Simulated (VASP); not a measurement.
# CdBrN2Cl (Amm2) in VASP: single point with PBE

Aim: the single point of CdBrN2Cl with PBE.

All numbers are computed with VASP 6.6.1; they aren't measurements. Logs are shortened: lines on timing, memory, paths and dates and some standing lists are left out, and cuts for length are marked.

## 1. The cell of the first run

The structure is orthorhombic, space group Amm2 (No. 38). Conventional cell: a = 3.809 Å, b = 7.712 Å, c = 11.135 Å, α = 90.00°, β = 90.00°, γ = 90.00°. Within 3.4 Å of Cd (site symmetry mm2) lie 2 Cl at 2.56 Å and 2 Br at 2.68 Å and 2 N at 3.31 Å. Within 3.5 Å of Br (site symmetry mm2) lie 2 Cd at 2.68 Å. Cl (site symmetry mm2) has 2 Cd at 2.56 Å within 3.4 Å. Within 1.5 Å of N (site symmetry m) lie 1 N at 1.10 Å.

## 2. Single point, PBE

INCAR

```
PREC     = Accurate       # precision mode
ENCUT    = 520            # plane-wave cutoff, eV
EDIFF    = 1E-7           # SCF threshold, eV
ISMEAR   = -1             # smearing method
SIGMA    = 0.05           # smearing width, eV
LREAL    = F              # projectors in reciprocal space
LASPH    = T              # aspherical terms in the spheres
NELM     = 60             # most SCF steps
ALGO     = Normal         # electronic algorithm
ISIF     = 2              # what is computed and relaxed
LWAVE    = F              # write WAVECAR
LCHARG   = T              # write CHGCAR
GGA      = PE             # functional
LELF     = T              # ELF
LVHAR    = T            
NBANDS   = 26             # bands
```

KPOINTS

```
regular mesh
0
Gamma
  4 4 6
```

POSCAR

```
CdBrN2Cl
1.0
    3.8560523718     -5.5675957326      0.0000000000
    3.8560523718      5.5675957326      0.0000000000
    0.0000000000      0.0000000000      3.8093502789
Cd Br Cl N
1 1 1 2
Direct
    0.0047027508     -0.0047027508      0.0000000000
    0.8354955144      0.1645044856      0.5000000000
    0.1581028405      0.8418971595      0.5000000000
    0.4294536482      0.4277547539      0.0000000000
    0.5722452461      0.5705463518      0.0000000000
```

Potentials or basis: VASP PAW PBE potentials, release 64 (Cd, Br, Cl, N).

Command:

```sh
cat potpaw_PBE.64/Cd/POTCAR potpaw_PBE.64/Br/POTCAR potpaw_PBE.64/Cl/POTCAR potpaw_PBE.64/N/POTCAR > POTCAR
mpirun -np 1 vasp_std > vasp.out
```

OUTCAR:

```text
PREC = Accurate
   ENCUT = 520
   EDIFF = 1E-7
   ISMEAR = -1
   LREAL = F
   LASPH = T
   NELM = 60
   ISIF = 2
   GGA = PE

 ion  position               nearest neighbor table
   1  0.005  0.995  0.000-   3 2.56   3 2.56   2 2.68   2 2.68
   2  0.835  0.165  0.500-   1 2.68   1 2.68
   3  0.158  0.842  0.500-   1 2.56   1 2.56
   4  0.429  0.428  0.000-   5 1.10
   5  0.572  0.571  0.000-   4 1.10

  LATTYP: Found a base centered orthorhombic cell.
 ALAT       =     7.7121047436
 B/A-ratio  =     1.4438589510
 C/A-ratio  =     0.4939443129

  Lattice vectors:

 A1 = (   3.8560523718,  -5.5675957326,   0.0000000000)
 A2 = (   3.8560523718,   5.5675957326,   0.0000000000)
 A3 = (   0.0000000000,   0.0000000000,   3.8093502789)

Analysis of symmetry for initial positions (statically):
=====================================================================
 Subroutine PRICEL returns:
 Original cell was already a primitive cell.

 Routine SETGRP: Setting up the symmetry group for a
 base centered orthorhombic supercell.

 Subroutine GETGRP returns: Found  4 space group operations
 (whereof  4 operations were pure point group operations)
 out of a pool of  8 trial point group operations.

The static configuration has the point symmetry C_2v.

Analysis of symmetry for dynamics (positions and initial velocities):
=====================================================================
 Subroutine PRICEL returns:
 Original cell was already a primitive cell.

 Routine SETGRP: Setting up the symmetry group for a
 base centered orthorhombic supercell.

 Subroutine GETGRP returns: Found  4 space group operations
 (whereof  4 operations were pure point group operations)
 out of a pool of  8 trial point group operations.

The dynamic configuration has the point symmetry C_2v.

 Subroutine INISYM returns: Found  4 space group operations
 (whereof  4 operations are pure point group operations),
 and found     1 'primitive' translations

----------------------------------------------------------------------------------------

                                     Primitive cell

  volume of cell :     163.5654

  direct lattice vectors                    reciprocal lattice vectors
     3.856052372 -5.567595733  0.000000000     0.129666289 -0.089805371  0.000000000
     3.856052372  5.567595733  0.000000000     0.129666289  0.089805371  0.000000000
     0.000000000  0.000000000  3.809350279     0.000000000  0.000000000  0.262511958

  length of vectors
     6.772537348  6.772537348  3.809350279     0.157728726  0.157728726  0.262511958

  position of ions in fractional coordinates (direct lattice)
     0.004702751  0.995297249  0.000000000
     0.835495514  0.164504486  0.500000000
     0.158102840  0.841897160  0.500000000
     0.429453648  0.427754754  0.000000000
     0.572245246  0.570546352  0.000000000

  ion indices of the primitive-cell ions
   primitive index   ion index
                 1           1
                 2           2
                 3           3
                 4           4
                 5           5

----------------------------------------------------------------------------------------

 KPOINTS: regular mesh

Automatic generation of k-mesh.
 Grid dimensions read from file:
 generate k-points for:    4    4    6

 Generating k-lattice:

  Cartesian coordinates                     Fractional coordinates (reciprocal lattice)
     0.032416572 -0.022451343  0.000000000     0.250000000 -0.000000000  0.000000000
     0.032416572  0.022451343  0.000000000    -0.000000000  0.250000000  0.000000000
     0.000000000  0.000000000  0.043751993     0.000000000  0.000000000  0.166666667

  Length of vectors
     0.039432182  0.039432182  0.043751993

  Shift w.r.t. Gamma in fractional coordinates (k-lattice)
     0.000000000  0.000000000  0.000000000

 Subroutine IBZKPT returns following result:
 ===========================================

 Found     28 irreducible k-points:

 Following reciprocal coordinates:
            Coordinates               Weight
  0.000000  0.000000  0.000000      1.000000
  0.250000  0.000000  0.000000      4.000000
  0.500000  0.000000  0.000000      2.000000
  0.250000  0.250000  0.000000      2.000000
  0.500000  0.250000  0.000000      4.000000
 -0.250000  0.250000  0.000000      2.000000
[... 16 lines left out ...]
  0.250000  0.000000  0.500000      4.000000
  0.500000  0.000000  0.500000      2.000000
 [... further k-points ...]
   k-points           NKPTS =     28   k-points in BZ     NKDIM =     28   number of bands    NBANDS=     26
   number of dos      NEDOS =    301   number of ions     NIONS =      5
   total plane-waves  NPLWV =  70000
   dimension x,y,z NGX =    50 NGY =   50 NGZ =   28
   dimension x,y,z NGXF=   100 NGYF=  100 NGZF=   56
   ions per type =               1   1   1   2
   NGX,Y,Z   is equivalent  to a cutoff of  12.27, 12.27, 12.22 a.u.
   NGXF,Y,Z  is equivalent  to a cutoff of  24.55, 24.55, 24.44 a.u.
 SYSTEM =  unknown system
   PREC   = accura    normal or accurate (medium, high low for compatibility)
   ISTART =      0    job   : 0-new  1-cont  2-samecut
   ICHARG =      2    charge: 1-file 2-atom 10-const
   ISPIN  =      1    spin polarized calculation?
   LNONCOLLINEAR =      F non collinear calculations
   LSORBIT =      F    spin-orbit coupling
   LASPH  =      T    aspherical Exc in radial PAW
   ENCUT  =  520.0 eV  38.22 Ry    6.18 a.u.  12.59 12.59  7.08*2*pi/ulx,y,z
   NELM   =     60;   NELMIN=  2; NELMDL= -5     # of ELM steps
   EDIFF  = 0.1E-06   stopping-criterion for ELM
   LREAL  =      F    real-space projection
   EDIFFG = 0.1E-05   stopping-criterion for IOM
   NSW    =      0    number of steps for IOM
   IBRION =     -1    ionic relax: 0-MD 1-quasi-New 2-CG
   NFREE  =      0    steps in history (QN), initial steepest desc. (CG)
   ISIF   =      2    stress and relaxation
   ISYM   =      2    0-nonsym 1-usesym 2-fastsym
   POTIM  = 0.5000    time-step for ionic-motion
   TEBEG  =    0.0;   TEEND  =   0.0 temperature during run
   PSTRESS=    0.0 pullay stress
   NELECT =      36.0000    total number of electrons
   NUPDOWN=      -1.0000    fix difference up-down
   EMIN   =  10.00;   EMAX   =-10.00  energy-range for DOS
   EFERMI =   0.00;   METHOD = LEGACY
   ISMEAR =    -1;   SIGMA  =   0.05  broadening in eV -4-tet -1-fermi 0-gaus
   EFERMI_NEDOS =   21; number of points for ismear=-14 and -15
   IALGO  =     38    algorithm
   IMIX   =      4    mixing-type and parameters
     AMIX     =   0.40;   BMIX     =  1.00
     AMIX_MAG =   1.60;   BMIX_MAG =  1.00
  volume/ion in A,a.u.               =      32.71       220.76
  Fermi-wavevector in a.u.,A,eV,Ry     =   0.988428  1.867859 13.292762  0.976990
  Thomas-Fermi vector in A             =   2.119954
   LORBIT       =      0    0 simple, 1 ext, 2 COOP (PROOUT), +10 PAW based schemes
   GGA     = PE    functional components
   LHFCALC =     F    Hartree Fock is set to
   AEXX    =    0.0000 exact exchange contribution
   IVDW    =     0    specifies the selected vdW correction
   LEPSILON=     F    determine dielectric tensor
   LRPA    =     F    only Hartree local field effects (RPA)
 non-spin polarized calculation
  energy-cutoff  :      520.00
  volume of cell :      163.57
 maximum number of plane-waves:      4436
   NGX = 25   NGY = 25   NGZ = 15

 number of electron      36.0000005 magnetization

 Free energy of the ion-electron system (eV)
  ---------------------------------------------------
  ext. energy  EPLUGINS =         0.00000000
  ---------------------------------------------------
  free energy    TOTEN  =       -23.47095413 eV

  energy without entropy =      -23.47095413  energy(sigma->0) =      -23.47095413

 E-fermi :  -1.0285     XC(G=0):  -6.7812

 val. band max:       -2.1740833152   @ k =   0.0000   0.0000   0.0000
 cond. band min:       1.0145366742   @ k =   0.0000   0.0000   0.0000
 fundamental gap:      3.1886199894
 Fermi energy:        -1.0284648204

 k-point     1 :       0.0000    0.0000    0.0000
  band No.  band energies     occupation
      1     -24.5941      2.00000
      2     -15.8997      2.00000
      3     -15.3899      2.00000
      4      -9.8613      2.00000
      5      -9.4694      2.00000
      6      -9.3597      2.00000
[... 18 lines left out ...]
     25       6.5532      0.00000
     26       7.1654      0.00000

 k-point     2 :       0.2500    0.0000    0.0000
  band No.  band energies     occupation
      1     -24.5940      2.00000
      2     -15.8938      2.00000
      3     -15.3971      2.00000
      4      -9.8957      2.00000
      5      -9.4696      2.00000
      6      -9.3450      2.00000
[... 18 lines left out ...]
     25       6.4761      0.00000
     26       7.0343      0.00000

 k-point     3 :       0.5000    0.0000    0.0000
  band No.  band energies     occupation
      1     -24.5940      2.00000
      2     -15.8877      2.00000
      3     -15.4046      2.00000
      4      -9.9259      2.00000
      5      -9.4698      2.00000
      6      -9.3348      2.00000
[... 18 lines left out ...]
     25       6.0296      0.00000
     26       6.6097      0.00000

 k-point     4 :       0.2500    0.2500    0.0000
  band No.  band energies     occupation
      1     -24.5940      2.00000
      2     -15.8876      2.00000
      3     -15.4047      2.00000
      4      -9.9259      2.00000
      5      -9.4698      2.00000
      6      -9.3344      2.00000
[... 18 lines left out ...]
     25       6.2083      0.00000
     26       6.6873      0.00000
[... 496 lines left out ...]
      1     -24.5758      2.00000
      2     -15.6828      2.00000
      3     -15.2778      2.00000
      4      -9.7791      2.00000
      5      -9.3651      2.00000
      6      -9.2486      2.00000
[... 18 lines left out ...]
     25       6.3829      0.00000
     26       6.8115      0.00000

 k-point    23 :       0.2500    0.0000    0.5000
  band No.  band energies     occupation
      1     -24.5758      2.00000
      2     -15.6821      2.00000
      3     -15.2783      2.00000
      4      -9.8173      2.00000
      5      -9.3301      2.00000
      6      -9.2502      2.00000
[... 18 lines left out ...]
     25       6.4380      0.00000
     26       6.8622      0.00000

 k-point    24 :       0.5000    0.0000    0.5000
  band No.  band energies     occupation
      1     -24.5758      2.00000
      2     -15.6813      2.00000
      3     -15.2789      2.00000
      4      -9.8501      2.00000
      5      -9.3012      2.00000
      6      -9.2518      2.00000
[... 18 lines left out ...]
     25       6.2887      0.00000
     26       6.5417      0.00000

 [... further k-points ...]
[... 5 lines left out ...]
  --------------------------------------------------------------------------------------
  -------------------------------------------------------------------------------------
  Total        1.8094890      0.1035035      0.1178264      0.0000000      0.0000000      0.0000000
  in kB       17.7245413      1.0138512      1.1541482      0.0000000      0.0000000      0.0000000
  external PRESSURE =       6.6308469 kB  Pullay stress =       0.0000000 kB

 VOLUME and BASIS-vectors are now :
 -----------------------------------------------------------------------------
  energy-cutoff  :      520.00
  volume of cell :      163.57
      direct lattice vectors                 reciprocal lattice vectors
     3.856052372 -5.567595733  0.000000000     0.129666289 -0.089805371  0.000000000
     3.856052372  5.567595733  0.000000000     0.129666289  0.089805371  0.000000000
     0.000000000  0.000000000  3.809350279     0.000000000  0.000000000  0.262511958

 POSITION                                       TOTAL-FORCE (eV/Angst)
 -----------------------------------------------------------------------------------
      3.85605      5.51523      0.00000         0.000000     -0.001797      0.000000
      3.85605     -3.73581      1.90468         0.000000      0.044818      0.000000
      3.85605      3.80709      1.90468         0.000000     -0.042873      0.000000
      3.30544     -0.00946      0.00000        -1.750596     -0.000074      0.000000
      4.40666     -0.00946      0.00000         1.750596     -0.000074      0.000000
 -----------------------------------------------------------------------------------
    total drift:                               -0.000000     -0.000154     -0.000000

  FREE ENERGIE OF THE ION-ELECTRON SYSTEM (eV)
  ---------------------------------------------------
  free  energy   TOTEN  =       -23.4709541273 eV

  energy  without entropy=      -23.4709541273  energy(sigma->0) =      -23.47095413
```

Run time: 70 s. Hardware: 1 thread of AMD EPYC 9R45 (Zen 5), shared host; peak memory 0.3 GiB.

What came out:

* Free energy: -23.4710 eV
* Pressure: 0.7 GPa
* Largest force: 1.751 eV/Å
* Band gap on the k mesh: 3.19 eV, direct

Forces on the atoms (eV/Å):
```
Cd   0.000 -0.002  0.000
Br   0.000  0.045  0.000
Cl   0.000 -0.043  0.000
N   -1.751  0.000  0.000
N    1.751  0.000  0.000
```

Stress tensor (GPa, compression positive):
```
1.77 0.00 0.00
0.00 0.10 0.00
0.00 0.00 0.12
```

Caveat: the standard files for N, O and F lose accuracy on very short bonds; forces of over 1 eV/Å act on the atoms, so gaps and moduli don't describe the material at rest.
